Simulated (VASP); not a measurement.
# Mg8HF16 (a cell with a defect) in VASP: relaxation of the atoms with PBE

Aim: the relaxation of the atoms of Mg8HF16 (a cell with a defect) with PBE.

Everything below comes from runs of VASP 6.6.1. Logs are shortened: lines on timing, memory, paths and dates and some standing lists are left out, and cuts for length are marked.

## (1) The cell of the first run

The cell holds a defect, 25 atoms: a = 6.104 Å, b = 7.218 Å, c = 7.218 Å, α = 100.30°, β = 64.99°, γ = 115.01°.

## (2) Relaxation of the atoms, PBE

The input, INCAR:

```
SYSTEM = Mg8HF16
ALGO = Normal
EDIFF = 1E-6
EDIFFG = -0.03
ENCUT = 520
GGA = PE
IBRION = 2
ISIF = 2
ISMEAR = -1
KPAR = 2
LASPH = .TRUE.
LCHARG = .FALSE.
LREAL = Auto
LWAVE = .FALSE.
NCORE = 2
NELECT = 128.0
NELM = 60
NSW = 55
PREC = Accurate
SIGMA = 0.02
```

The input, KPOINTS:

```
k-points
0
G
  2 2 2
  0 0 0
```

The input, POSCAR:

```
Mg8HF16
1.0
    0.0000000000      0.0000000000      6.1040000000
   -4.6250000000     -4.6250000000     -3.0520000000
    4.6250000000     -4.6250000000      3.0520000000
Mg F H
8 16 1
Direct
    0.0000000000      0.0000000000      0.5000000000
    0.5000000000      0.0000000000      0.5000000000
    0.0000000000      0.5000000000      0.0000000000
    0.5000000000      0.5000000000      0.0000000000
    0.0000000000      0.5000000000      0.5000000000
    0.5000000000      0.5000000000      0.5000000000
    0.0000000000      0.0000000000      0.0000000000
    0.5000000000      0.0000000000      0.0000000000
    0.8485000000      0.0000000000      0.8030000000
    0.3485000000      0.0000000000      0.8030000000
    0.8485000000      0.5000000000      0.3030000000
    0.3485000000      0.5000000000      0.3030000000
    0.6515000000      0.8030000000      0.5000000000
    0.1515000000      0.8030000000      0.5000000000
    0.6515000000      0.3030000000      0.0000000000
    0.1515000000      0.3030000000      0.0000000000
    0.1515000000      0.0000000000      0.1970000000
    0.6515000000      0.0000000000      0.1970000000
    0.1515000000      0.5000000000      0.6970000000
    0.6515000000      0.5000000000      0.6970000000
    0.8485000000      0.1970000000      0.5000000000
    0.3485000000      0.1970000000      0.5000000000
    0.8485000000      0.6970000000      0.0000000000
    0.3485000000      0.6970000000      0.0000000000
    0.0468800000      0.8484900000      0.7640600000
```

Potentials or basis: VASP PAW PBE potentials, release 64 (Mg, F, H).

Launch:

```
$ cat potpaw_PBE.64/Mg/POTCAR potpaw_PBE.64/F/POTCAR potpaw_PBE.64/H/POTCAR > POTCAR
$ mpirun -np 4 vasp_std > vasp.out
```

OUTCAR:

```text
SYSTEM = Mg8HF16
   EDIFF = 1E-6
   EDIFFG = -0.03
   ENCUT = 520
   GGA = PE
   IBRION = 2
   ISIF = 2
   ISMEAR = -1
   LASPH = .TRUE.
   LREAL = Auto
   NELECT = 128.0
   NELM = 60
   NSW = 55
   PREC = Accurate

 ion  position               nearest neighbor table
   1  0.000  0.000  0.500-   9 1.98  17 1.98  14 2.00  13 2.00  21 2.00  22 2.00   2 3.05   2 3.05
                             6 3.61   7 3.61   7 3.61   8 3.61   5 3.61   5 3.61   8 3.61   6 3.61
   2  0.500  0.000  0.500-  10 1.98  18 1.98  14 2.00  13 2.00  21 2.00  22 2.00   1 3.05   1 3.05
                             6 3.61   8 3.61   7 3.61   8 3.61   6 3.61   5 3.61   7 3.61   5 3.61
   3  0.000  0.500  0.000-  11 1.98  19 1.98  16 2.00  15 2.00  23 2.00  24 2.00   4 3.05   4 3.05
                             7 3.61   8 3.61   5 3.61   6 3.61   7 3.61   5 3.61   6 3.61   8 3.61
   4  0.500  0.500  0.000-  12 1.98  20 1.98  16 2.00  15 2.00  23 2.00  24 2.00   3 3.05   3 3.05
                             7 3.61   8 3.61   5 3.61   6 3.61   8 3.61   6 3.61   5 3.61   7 3.61
   5  0.000  0.500  0.500-  14 1.98  21 1.98  11 2.00  19 2.00  20 2.00  12 2.00   6 3.05   6 3.05
                             3 3.61   1 3.61   3 3.61   4 3.61   1 3.61   4 3.61   2 3.61   2 3.61
   6  0.500  0.500  0.500-  13 1.98  22 1.98  11 2.00  19 2.00  20 2.00  12 2.00   5 3.05   5 3.05
                             4 3.61   1 3.61   3 3.61   4 3.61   2 3.61   3 3.61   2 3.61   1 3.61
   7  0.000  0.000  0.000-  25 1.83  23 1.98  16 1.98  17 2.00  18 2.00  10 2.00   9 2.00   8 3.05
                             8 3.05   1 3.61   3 3.61   1 3.61   2 3.61   3 3.61   2 3.61   4 3.61
   8  0.500  0.000  0.000-  15 1.98  24 1.98   9 2.00  17 2.00  18 2.00  10 2.00   7 3.05   7 3.05
                             4 3.61   2 3.61   1 3.61   2 3.61   4 3.61   1 3.61   3 3.61   3 3.61
   9  0.849  0.000  0.803-   1 1.98   7 2.00   8 2.00
  10  0.349  0.000  0.803-   2 1.98   7 2.00   8 2.00
  11  0.849  0.500  0.303-   3 1.98   5 2.00   6 2.00
  12  0.349  0.500  0.303-   4 1.98   5 2.00   6 2.00
  13  0.651  0.803  0.500-   6 1.98   2 2.00   1 2.00
  14  0.151  0.803  0.500-   5 1.98   2 2.00   1 2.00
[... 8 lines left out ...]
  23  0.849  0.697  0.000-   7 1.98   4 2.00   3 2.00
  24  0.349  0.697  0.000-   8 1.98   4 2.00   3 2.00
  25  0.047  0.848  0.764-   7 1.83

  LATTYP: Found a body centered tetragonal cell.
 ALAT       =     9.2500000000
 C/A-ratio  =     0.6598918919

  Lattice vectors:

 A1 = (  -4.6250000000,  -4.6250000000,  -3.0520000000)
 A2 = (   4.6250000000,   4.6250000000,  -3.0520000000)
 A3 = (   4.6250000000,  -4.6250000000,   3.0520000000)

Analysis of symmetry for initial positions (statically):
=====================================================================
 Subroutine PRICEL returns:
 Original cell was already a primitive cell.

 Routine SETGRP: Setting up the symmetry group for a
 body centered tetragonal supercell.

 Subroutine GETGRP returns: Found  1 space group operations
 (whereof  1 operations were pure point group operations)
 out of a pool of 16 trial point group operations.

The static configuration has the point symmetry C_1 .

Analysis of symmetry for dynamics (positions and initial velocities):
=====================================================================
 Subroutine PRICEL returns:
 Original cell was already a primitive cell.

 Routine SETGRP: Setting up the symmetry group for a
 body centered tetragonal supercell.

 Subroutine GETGRP returns: Found  1 space group operations
 (whereof  1 operations were pure point group operations)
 out of a pool of 16 trial point group operations.

The dynamic configuration has the point symmetry C_1 .

 Subroutine INISYM returns: Found  1 space group operations
 (whereof  1 operations are pure point group operations),
 and found     1 'primitive' translations

----------------------------------------------------------------------------------------

                                     Primitive cell

  volume of cell :     261.1368

  direct lattice vectors                    reciprocal lattice vectors
     0.000000000  0.000000000  6.104000000    -0.108108108  0.000000000  0.163826999
    -4.625000000 -4.625000000 -3.052000000    -0.108108108 -0.108108108  0.000000000
     4.625000000 -4.625000000  3.052000000     0.108108108 -0.108108108  0.000000000

  length of vectors
     6.104000000  7.217752697  7.217752697     0.196282064  0.152887953  0.152887953

  position of ions in fractional coordinates (direct lattice)
     1.000000000  0.000000000  0.500000000
     0.500000000  0.000000000  0.500000000
     0.000000000  0.500000000  0.000000000
     0.500000000  0.500000000  0.000000000
     0.000000000  0.500000000  0.500000000
     0.500000000  0.500000000  0.500000000
[... 17 lines left out ...]
     0.348500000  0.697000000  0.000000000
     0.046880000  0.848490000  0.764060000

  ion indices of the primitive-cell ions
   primitive index   ion index
                 1           1
                 2           2
                 3           3
                 4           4
                 5           5
                 6           6
[... 17 lines left out ...]
                24          24
                25          25

----------------------------------------------------------------------------------------

 KPOINTS: k-points

Automatic generation of k-mesh.
 Grid dimensions read from file:
 generate k-points for:    2    2    2

 Generating k-lattice:

  Cartesian coordinates                     Fractional coordinates (reciprocal lattice)
    -0.054054054  0.000000000  0.081913499     0.500000000  0.000000000 -0.000000000
    -0.054054054 -0.054054054  0.000000000     0.000000000  0.500000000  0.000000000
     0.054054054 -0.054054054  0.000000000     0.000000000  0.000000000  0.500000000

  Length of vectors
     0.098141032  0.076443976  0.076443976

  Shift w.r.t. Gamma in fractional coordinates (k-lattice)
     0.000000000  0.000000000  0.000000000

 Subroutine IBZKPT returns following result:
 ===========================================

 Found      8 irreducible k-points:

 Following reciprocal coordinates:
            Coordinates               Weight
  0.000000  0.000000  0.000000      1.000000
  0.500000  0.000000  0.000000      1.000000
  0.500000  0.000000  0.500000      1.000000
  0.500000  0.500000  0.500000      1.000000
  0.500000  0.500000  0.000000      1.000000
  0.000000  0.500000  0.000000      1.000000
  0.000000  0.000000  0.500000      1.000000
  0.000000  0.500000  0.500000      1.000000
   k-points           NKPTS =      8   k-points in BZ     NKDIM =      8   number of bands    NBANDS=     77
   number of dos      NEDOS =    301   number of ions     NIONS =     25
   total plane-waves  NPLWV = 139968
   dimension x,y,z NGX =    48 NGY =   54 NGZ =   54
   dimension x,y,z NGXF=    96 NGYF=  108 NGZF=  108
   ions per type =               8  16   1
   NGX,Y,Z   is equivalent  to a cutoff of  13.07, 12.44, 12.44 a.u.
   NGXF,Y,Z  is equivalent  to a cutoff of  26.15, 24.88, 24.88 a.u.
 SYSTEM =  Mg8HF16
   PREC   = accura    normal or accurate (medium, high low for compatibility)
   ISTART =      0    job   : 0-new  1-cont  2-samecut
   ICHARG =      2    charge: 1-file 2-atom 10-const
   ISPIN  =      1    spin polarized calculation?
   LNONCOLLINEAR =      F non collinear calculations
   LSORBIT =      F    spin-orbit coupling
   LASPH  =      T    aspherical Exc in radial PAW
   ENCUT  =  520.0 eV  38.22 Ry    6.18 a.u.  11.35 13.42 13.42*2*pi/ulx,y,z
   NELM   =     60;   NELMIN=  2; NELMDL= -5     # of ELM steps
   EDIFF  = 0.1E-05   stopping-criterion for ELM
   LREAL  =      T    real-space projection
   EDIFFG = -.3E-01   stopping-criterion for IOM
   NSW    =     55    number of steps for IOM
   IBRION =      2    ionic relax: 0-MD 1-quasi-New 2-CG
   NFREE  =      1    steps in history (QN), initial steepest desc. (CG)
   ISIF   =      2    stress and relaxation
   ISYM   =      2    0-nonsym 1-usesym 2-fastsym
   POTIM  = 0.5000    time-step for ionic-motion
   TEBEG  =    0.0;   TEEND  =   0.0 temperature during run
   PSTRESS=    0.0 pullay stress
   NELECT =     128.0000    total number of electrons
   NUPDOWN=      -1.0000    fix difference up-down
   EMIN   =  10.00;   EMAX   =-10.00  energy-range for DOS
   EFERMI =   0.00;   METHOD = LEGACY
   ISMEAR =    -1;   SIGMA  =   0.02  broadening in eV -4-tet -1-fermi 0-gaus
   EFERMI_NEDOS =   21; number of points for ismear=-14 and -15
   IALGO  =     38    algorithm
   IMIX   =      4    mixing-type and parameters
     AMIX     =   0.40;   BMIX     =  1.00
     AMIX_MAG =   1.60;   BMIX_MAG =  1.00
  volume/ion in A,a.u.               =      10.45        70.49
  Fermi-wavevector in a.u.,A,eV,Ry     =   1.290790  2.439239 22.669184  1.666138
  Thomas-Fermi vector in A             =   2.422600
   LORBIT       =      0    0 simple, 1 ext, 2 COOP (PROOUT), +10 PAW based schemes
   GGA     = PE    functional components
   LHFCALC =     F    Hartree Fock is set to
   AEXX    =    0.0000 exact exchange contribution
   IVDW    =     0    specifies the selected vdW correction
   LEPSILON=     F    determine dielectric tensor
   LRPA    =     F    only Hartree local field effects (RPA)
 conjugate gradient relaxation of ions
 non-spin polarized calculation
  energy-cutoff  :      520.00
  volume of cell :      261.14
 maximum number of plane-waves:      7056
 NGX is ok and might be reduce to    48
   NGX = 23   NGY = 27   NGZ = 27

--------------------------------------- Ionic step        1  -------------------------------------------

 number of electron     127.9999935 magnetization

 Free energy of the ion-electron system (eV)
  ---------------------------------------------------
  ext. energy  EPLUGINS =         0.00000000
  ---------------------------------------------------
  free energy    TOTEN  =      -127.94512526 eV

  energy without entropy =     -127.94512526  energy(sigma->0) =     -127.94512526

------------------------ aborting loop because EDIFF is reached ----------------------------------------

  FORCE on cell =-STRESS in cart. coord.  units (eV):
  Direction    XX          YY          ZZ          XY          YZ          ZX
  --------------------------------------------------------------------------------------
  -------------------------------------------------------------------------------------
  Total       -2.3949137      1.3017823     -1.1055806      0.1792080      0.1828105      0.0466741
  in kB      -14.6937437      7.9869499     -6.7831746      1.0995120      1.1216146      0.2863641
  external PRESSURE =      -4.4966561 kB  Pullay stress =       0.0000000 kB
[... 158 lines left out ...]
  FREE ENERGIE OF THE ION-ELECTRON SYSTEM (eV)
  ---------------------------------------------------
  free  energy   TOTEN  =      -129.1399895980 eV

  energy  without entropy=     -129.1399895980  energy(sigma->0) =     -129.13998960

[... ionic steps 4 to 38 ...]

--------------------------------------- Ionic step       39  -------------------------------------------

 number of electron     128.0000006 magnetization

------------------------ aborting loop because EDIFF is reached ----------------------------------------
[... 113 lines left out ...]
--------------------------------------- Ionic step       41  -------------------------------------------

 number of electron     128.0000003 magnetization

 Free energy of the ion-electron system (eV)
  ---------------------------------------------------
  ext. energy  EPLUGINS =         0.00000000
  ---------------------------------------------------
  free energy    TOTEN  =      -130.87700299 eV

  energy without entropy =     -130.87700299  energy(sigma->0) =     -130.87700299

 E-fermi :  -0.5822     XC(G=0):  -9.7244

 val. band max:       -1.1389941459   @ k =   0.0000   0.0000   0.0000
 cond. band min:       5.7634728729   @ k =   0.0000   0.0000   0.0000
 fundamental gap:      6.9024670188
 Fermi energy:        -0.5822047403

 k-point     1 :       0.0000    0.0000    0.0000
  band No.  band energies     occupation
      1     -23.8759      2.00000
      2     -22.9122      2.00000
      3     -21.6688      2.00000
      4     -21.4189      2.00000
      5     -21.1838      2.00000
      6     -21.1834      2.00000
[... 621 lines left out ...]
     75      12.1408      0.00000
     76      12.3044      0.00000
 [bands above 76 left out]

------------------------ aborting loop because EDIFF is reached ----------------------------------------

  FORCE on cell =-STRESS in cart. coord.  units (eV):
  Direction    XX          YY          ZZ          XY          YZ          ZX
  --------------------------------------------------------------------------------------
  -------------------------------------------------------------------------------------
  Total       -3.0373799      0.8638024      0.9239448      3.3746985      0.0048678     -0.0013872
  in kB      -18.6355282      5.2997698      5.6687670     20.7051110      0.0298657     -0.0085113
  external PRESSURE =      -2.5556638 kB  Pullay stress =       0.0000000 kB
[... 40 lines left out ...]
  FREE ENERGIE OF THE ION-ELECTRON SYSTEM (eV)
  ---------------------------------------------------
  free  energy   TOTEN  =      -130.8770029859 eV

  energy  without entropy=     -130.8770029859  energy(sigma->0) =     -130.87700299

 reached required accuracy - stopping structural energy minimisation
```

Run time: 19 min. Hardware: 4 MPI ranks of AMD EPYC 7R13 (Zen 3), shared host; peak memory 0.28 GiB.

What came out:

- Free energy: -130.8770 eV
- Energy gained by relaxing: 117.3 meV/atom
- Ionic steps: 41
- Largest force after relaxing: 0.022 eV/Å

Forces in eV/Å, atoms in the order of the input:
```
Mg   0.001  0.000  0.000
Mg   0.000  0.002  0.000
Mg   0.000 -0.002  0.007
Mg   0.001 -0.001 -0.008
Mg   0.000  0.001  0.000
Mg   0.007  0.002  0.001
Mg  -0.008  0.004 -0.001
Mg  -0.006  0.018  0.001
F    0.004  0.000 -0.001
F    0.001  0.000  0.002
F   -0.002 -0.009 -0.006
F   -0.001 -0.007  0.006
F    0.005  0.003  0.000
F   -0.022  0.000  0.000
F    0.008 -0.004  0.000
F    0.004 -0.008  0.001
F   -0.005  0.000 -0.002
F   -0.006 -0.001  0.000
F    0.004  0.005  0.004
F    0.003  0.003 -0.005
F    0.000 -0.002 -0.001
F   -0.003  0.006  0.001
F    0.007 -0.013  0.000
F    0.013  0.007 -0.001
H   -0.004 -0.003  0.001
```

The path:
```csv
step,energy change (eV),largest force (eV/Å),pressure (GPa)
1,0.0000,3.5990,-0.45
3,-1.1949,1.8082,-0.13
5,-1.7687,3.7340,1.86
7,-2.0088,1.7198,1.11
9,-1.8996,7.6726,2.16
11,-2.4438,0.6053,0.62
13,-2.5144,0.5498,0.69
15,-2.5772,0.6538,0.56
17,-2.6099,0.6620,0.52
19,-2.6667,0.6392,0.56
21,-2.7385,0.5509,0.42
23,-2.7975,0.6500,0.39
25,-2.8691,0.3306,0.12
27,-2.8977,0.2314,0.13
29,-2.9172,0.0980,-0.01
31,-2.9250,0.0961,-0.08
33,-2.9281,0.0506,-0.14
35,-2.9298,0.0370,-0.17
37,-2.9310,0.0387,-0.20
39,-2.9316,0.0330,-0.24
41,-2.9319,0.0222,-0.26
```

Final structure:
```xyz
25
Lattice="0.0000 0.0000 6.1040 -4.6250 -4.6250 -3.0520 4.6250 -4.6250 3.0520" Properties=species:S:1:pos:R:3 pbc="T T T"
Mg    2.3161   -2.3971    7.5974
Mg    2.3158   -2.3979    4.6127
Mg    2.2772   -6.8950    1.5611
Mg    2.2773   -6.8952    4.5456
Mg   -0.0343   -4.4788    0.0012
Mg   -0.0370   -4.6175    3.0530
Mg    0.0049   -0.1881    6.1054
Mg    0.0046   -0.0525    3.0535
F     3.6350   -3.8819    7.6514
F     3.6364   -3.8814    4.5589
F    -1.0946   -3.8170    4.5648
F    -1.0951   -3.8174    1.5413
F    -1.3055   -6.1623    3.0524
F    -1.0026   -6.3298    0.0007
F    -1.3794   -1.5340    3.0532
F    -1.3198   -1.5568    0.0012
F    -3.5586   -5.4720   -1.5092
F    -3.5580   -5.4714    1.5123
F     0.9560   -5.4118    1.5069
F     0.9566   -5.4114    4.5996
F     1.2868   -3.1073    6.1055
F     1.3471   -3.1330    3.0529
F     0.9748   -7.5867    6.1049
F     1.2701   -7.7542    3.0534
H    -0.0143   -6.9573    0.0007
```

Levels at points of the mesh, in eV from the Fermi level:
```
           k point  band 62  band 63  band 64  band 65  band 66  band 67
(0.00, 0.00, 0.00)    -0.75    -0.66    -0.56     6.35    10.24    10.31
(0.50, 0.00, 0.00)    -0.82    -0.72    -0.67     8.33     8.65     9.97
(0.50, 0.00, 0.50)    -0.77    -0.72    -0.71     8.25     8.67    10.12
(0.50, 0.50, 0.50)    -0.82    -0.72    -0.67     8.33     8.65     9.97
(0.50, 0.50, 0.00)    -0.77    -0.72    -0.71     8.25     8.67    10.12
(0.00, 0.50, 0.00)    -0.79    -0.74    -0.67     7.54     7.92    10.62
(0.00, 0.00, 0.50)    -0.82    -0.73    -0.72     7.74     7.78    10.28
(0.00, 0.50, 0.50)    -0.78    -0.70    -0.68     8.56     8.64     8.88
```

Caveat: the k points lie up to 0.62 Å⁻¹ apart; the cell carries a net charge on a neutralising background, which shifts energy and pressure; the cell is charged against a uniform background, so pressure and absolute levels hang on convention.
